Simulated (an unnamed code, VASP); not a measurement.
YIn in VASP and in the unnamed code

Contents of INCAR:

```
SYSTEM = YIn
ALGO = Fast ; EDIFF = 1E-7
ENCUT = 520 ; GGA = PS
ISIF = 2 ; ISMEAR = 0
LASPH = .True. ; LCHARG = .False.
LREAL = .False. ; LWAVE = .False.
NBANDS = 19 ; NELM = 100
PREC = Accurate ; SIGMA = 0.15
```

Contents of KPOINTS:

```
k-points
0
Gamma
  14 14 14
  0 0 0
```

The input POSCAR:

```
YIn
1.0
    3.6845812720      0.0000000000      0.0000000000
    0.0000000000      3.6845812720      0.0000000000
    0.0000000000      0.0000000000      3.9498711236
Y In
1 1
Direct
    0.5000000000      0.5000000000      0.5000000000
    0.0000000000      0.0000000000      0.0000000000
```

Input for the unnamed code:

```yaml
crystal:
  lattice:
    - [3.684581272, 0.0, 0.0]
    - [0.0, 3.684581272, 0.0]
    - [0.0, 0.0, 3.9498711236]
  atoms:
    - { symbol: "Y", position: [0.5, 0.5, 0.5] }
    - { symbol: In, position: [0.0, 0.0, 0.0] }
basis:
  ecutwfc: 420
kpoints:
  mp_grid: { grid: [14, 14, 14] }
hamiltonian:
  xc: pbesol
scf:
  occupations: { method: gaussian, width: 0.15 }
output:
  forces: true
  stress: true
  eigenvalues: true
```

Alike in both runs: task single point; functional PBEsol; k mesh 14 × 14 × 14; occupations gaussian, width 0.15 eV; no spin polarisation.

```csv
,VASP,unnamed code
version,VASP 6.6.1,unnamed code
potentials or method,"VASP PAW PBE potentials, release 64 (Y_sv, In_d), cutoff 520 eV","scalar-relativistic, plane waves, PAW"
valence electrons in the cell,24,24
```

```csv
,VASP,unnamed code,unnamed code less VASP
gap on the k mesh at the Fermi level (eV),none,none,-
pressure (GPa),-3.0,-3.0,+0.04
"traceless stress, the component that is largest in VASP (GPa)",-0.16,-0.16,0.000
```

VASP's potentials were made for PBE, not for PBEsol. A gap of «none» marks a metal or a gap that the smearing closes.

Time and hardware:

- unnamed code: 6.6 s of wall time on 1 thread of an Intel Xeon 6975P-C (Granite Rapids), started by `dft run input.yaml --threads 1 --pin off --max-ram 2048MiB --backend cpu --events-out ev --progress --plain --runs-dir out`.

Each time is that of a single run on a host shared with other jobs, which can slow it. A run may also have computed things that aren't shown. The unnamed code was a development build. These times show the scale of the cost.
